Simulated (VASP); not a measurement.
# CuSe2 in VASP: reference runs

Aim: a first look at CuSe2 with PBE, on the cell as given.

All numbers are computed with VASP 6.6.1; they aren't measurements. Logs are shortened: lines on timing, memory, paths and dates and some standing lists are left out, and cuts for length are marked.

**1. The cell of the first run**

The cell holds a slab with vacuum, 9 atoms: a = 3.747 Å, b = 5.023 Å, c = 22.622 Å, α = 90.00°, β = 90.00°, γ = 90.00°.

**2. Single point, PBE (the (0 1 0) slab of CuSe2, cut from the database cell, not relaxed)**

The input, INCAR:

```
SYSTEM = CuSe2
  PREC = Accurate
  ENCUT = 520
  EDIFF = 1E-7
  ISMEAR = -1
  SIGMA = 0.05
  LREAL = .FALSE.
  LASPH = .TRUE.
  NELM = 80
  ALGO = Normal
  ISIF = 2
  LWAVE = .FALSE.
  LCHARG = .FALSE.
  LDIPOL = .TRUE.
  IDIPOL = 3
  DIPOL = 0.5 0.5 0.500
  GGA = PE
  NBANDS = 44
```

The input, KPOINTS:

```
regular mesh
0
G
  7 6 1
  0 0 0
```

The input, POSCAR:

```
CuSe2
1.0
    3.7468000000      0.0000000000      0.0000000000
    0.0000000000      5.0226000000      0.0000000000
    0.0000000000      0.0000000000     22.6219501400
Se Cu
6 3
Direct
    0.5000000000      0.6835000000      0.3315364040
    0.5000000000      0.3165000000      0.3945835830
    0.0000000000      0.8165000000      0.4684764105
    0.0000000000      0.1835000000      0.5315235895
    0.5000000000      0.6835000000      0.6054164170
    0.5000000000      0.3165000000      0.6684635960
    0.0000000000      0.0000000000      0.3630599935
    0.5000000000      0.5000000000      0.5000000000
    0.0000000000      0.0000000000      0.6369400065
```

Potentials or basis: VASP PAW PBE potentials, release 64 (Se, Cu).

Run with:

```
$ cat potpaw_PBE.64/Se/POTCAR potpaw_PBE.64/Cu/POTCAR > POTCAR
$ mpirun -np 1 vasp_std > vasp.out
```

OUTCAR:

```text
SYSTEM = CuSe2
   PREC = Accurate
   ENCUT = 520
   EDIFF = 1E-7
   ISMEAR = -1
   LREAL = .FALSE.
   LASPH = .TRUE.
   NELM = 80
   ISIF = 2
   GGA = PE

 ion  position               nearest neighbor table
   1  0.500  0.684  0.332-   2 2.33   7 2.56   7 2.56
   2  0.500  0.316  0.395-   1 2.33   8 2.56   7 2.56   7 2.56
   3  0.000  0.816  0.468-   4 2.33   7 2.56   8 2.56   8 2.56
   4  0.000  0.184  0.532-   3 2.33   9 2.56   8 2.56   8 2.56
   5  0.500  0.684  0.605-   6 2.33   8 2.56   9 2.56   9 2.56
   6  0.500  0.316  0.668-   5 2.33   9 2.56   9 2.56
   7  0.000  0.000  0.363-   3 2.56   2 2.56   2 2.56   1 2.56   1 2.56
   8  0.500  0.500  0.500-   2 2.56   5 2.56   4 2.56   3 2.56   3 2.56   4 2.56
   9  0.000  0.000  0.637-   4 2.56   5 2.56   5 2.56   6 2.56   6 2.56

  LATTYP: Found a simple orthorhombic cell.
 ALAT       =     3.7468000000
 B/A-ratio  =     1.3405038967
 C/A-ratio  =     6.0376721843

  Lattice vectors:

 A1 = (   3.7468000000,   0.0000000000,   0.0000000000)
 A2 = (   0.0000000000,   5.0226000000,   0.0000000000)
 A3 = (   0.0000000000,   0.0000000000,  22.6219501400)

Analysis of symmetry for initial positions (statically):
=====================================================================
 Subroutine PRICEL returns:
 Original cell was already a primitive cell.

 Routine SETGRP: Setting up the symmetry group for a
 simple orthorhombic supercell.

 Subroutine GETGRP returns: Found  4 space group operations
 (whereof  4 operations were pure point group operations)
 out of a pool of  8 trial point group operations.

The static configuration has the point symmetry C_2h.

Analysis of symmetry for dynamics (positions and initial velocities):
=====================================================================
 Subroutine PRICEL returns:
 Original cell was already a primitive cell.

 Routine SETGRP: Setting up the symmetry group for a
 simple orthorhombic supercell.

 Subroutine GETGRP returns: Found  4 space group operations
 (whereof  4 operations were pure point group operations)
 out of a pool of  8 trial point group operations.

The dynamic configuration has the point symmetry C_2h.

 Subroutine INISYM returns: Found  4 space group operations
 (whereof  4 operations are pure point group operations),
 and found     1 'primitive' translations

----------------------------------------------------------------------------------------

                                     Primitive cell
[... 109 lines left out ...]
   EMIN   =  10.00;   EMAX   =-10.00  energy-range for DOS
   EFERMI =   0.00;   METHOD = LEGACY
   ISMEAR =    -1;   SIGMA  =   0.05  broadening in eV -4-tet -1-fermi 0-gaus
   EFERMI_NEDOS =   21; number of points for ismear=-14 and -15
   IALGO  =     38    algorithm
   IMIX   =      4    mixing-type and parameters
     AMIX     =   0.40;   BMIX     =  1.00
     AMIX_MAG =   1.60;   BMIX_MAG =  1.00
  volume/ion in A,a.u.               =      47.30       319.21
  Fermi-wavevector in a.u.,A,eV,Ry     =   0.892589  1.686748 10.839965  0.796715
  Thomas-Fermi vector in A             =   2.014557
   LORBIT       =      0    0 simple, 1 ext, 2 COOP (PROOUT), +10 PAW based schemes
   GGA     = PE    functional components
   LHFCALC =     F    Hartree Fock is set to
   AEXX    =    0.0000 exact exchange contribution
   IVDW    =     0    specifies the selected vdW correction
   LEPSILON=     F    determine dielectric tensor
   LRPA    =     F    only Hartree local field effects (RPA)
 non-spin polarized calculation
  energy-cutoff  :      520.00
  volume of cell :      425.72
 maximum number of plane-waves:     11498
 NGX is ok and might be reduce to    28
   NGX = 13   NGY = 19   NGZ = 85

 number of electron      69.0000000 magnetization

 dipolmoment           0.000000      0.000000     -0.000000 electrons x Angstroem

 Free energy of the ion-electron system (eV)
  ---------------------------------------------------
  ext. energy  EPLUGINS =         0.00000000
  ---------------------------------------------------
  free energy    TOTEN  =       -32.36366870 eV

  energy without entropy =      -32.32688208  energy(sigma->0) =      -32.34527539

 E-fermi :  -0.8219     XC(G=0):  -4.8813

 val. band max:       -0.8748968679   @ k =   0.1429   0.5000   0.0000
 cond. band min:      -0.7795460197   @ k =   0.4286   0.3333   0.0000
 fundamental gap:      0.0953508482
 Fermi energy:        -0.8218722079

 k-point     1 :       0.0000    0.0000    0.0000
  band No.  band energies     occupation
      1     -16.2850      2.00000
      2     -15.7912      2.00000
      3     -15.3481      2.00000
      4     -12.7296      2.00000
      5     -12.4941      2.00000
      6     -12.4866      2.00000
[... 741 lines left out ...]
     43       4.8659      0.00000
     44       4.9716      0.00000

------------------------ aborting loop because EDIFF is reached ----------------------------------------

 vacuum level on the upper side and lower side of the slab       (xc-potential included)        -0.059        -0.059

  FORCE on cell =-STRESS in cart. coord.  units (eV):
  Direction    XX          YY          ZZ          XY          YZ          ZX
  --------------------------------------------------------------------------------------
  -------------------------------------------------------------------------------------
  Total       -1.8051694     -1.6344222      3.4501861      0.0000000     -1.1810286      0.0000000
  in kB       -6.7937475     -6.1511411     12.9847610      0.0000000     -4.4447963      0.0000000
  external PRESSURE =       0.0132908 kB  Pullay stress =       0.0000000 kB

 VOLUME and BASIS-vectors are now :
 -----------------------------------------------------------------------------
  energy-cutoff  :      520.00
  volume of cell :      425.72
      direct lattice vectors                 reciprocal lattice vectors
     3.746800000  0.000000000  0.000000000     0.266894417  0.000000000  0.000000000
     0.000000000  5.022600000  0.000000000     0.000000000  0.199100068  0.000000000
     0.000000000  0.000000000 22.621950140     0.000000000  0.000000000  0.044204854

 POSITION                                       TOTAL-FORCE (eV/Angst)
 -----------------------------------------------------------------------------------
      1.87340      3.43295      7.50000        -0.000000      0.749175     -0.581797
      1.87340      1.58965      8.92625         0.000000     -0.442977     -0.494479
      0.00000      4.10095     10.59785        -0.000000     -0.327112      0.093690
      0.00000      0.92165     12.02410         0.000000      0.327112     -0.093690
      1.87340      3.43295     13.69570         0.000000      0.442977      0.494479
      1.87340      1.58965     15.12195         0.000000     -0.749175      0.581797
      0.00000      0.00000      8.21313         0.000000     -0.314817      0.513079
      1.87340      2.51130     11.31098         0.000000     -0.000000     -0.000000
      0.00000      0.00000     14.40883         0.000000      0.314817     -0.513079
 -----------------------------------------------------------------------------------
    total drift:                                0.000000     -0.000000      0.000000

  FREE ENERGIE OF THE ION-ELECTRON SYSTEM (eV)
  ---------------------------------------------------
  free  energy   TOTEN  =       -32.3636687037 eV

  energy  without entropy=      -32.3268820762  energy(sigma->0) =      -32.34527539

 vacuum level on the upper side and lower side of the slab         4.001         4.001
```

stdout:

```text
POSCAR found type information on POSCAR SeCu
 POSCAR found :  2 types and       9 ions
 scaLAPACK will be used
 LDA part: xc-table for (Slater+PW92), standard interpolation
 POSCAR, INCAR and KPOINTS ok, starting setup
 FFT: planning ... GRIDC
 FFT: planning ... GRID_SOFT
 FFT: planning ... GRID
 WAVECAR not read
 entering main loop
```

Run time: 5.3 min. Hardware: 1 thread of Intel Xeon 6975P-C (Granite Rapids), shared host; peak memory 0.56 GiB.

Results:

```yaml
Free_energy: -32.3637 eV
Largest_force: 0.949 eV/Å
Band_gap_on_the_k_mesh: none (metal or under the smearing width)
```

Forces on the atoms (eV/Å):
```
Se   0.000  0.749 -0.582
Se   0.000 -0.443 -0.494
Se   0.000 -0.327  0.094
Se   0.000  0.327 -0.094
Se   0.000  0.443  0.494
Se   0.000 -0.749  0.582
Cu   0.000 -0.315  0.513
Cu   0.000  0.000  0.000
Cu   0.000  0.315 -0.513
```

Caveat: the run has no spin polarisation.
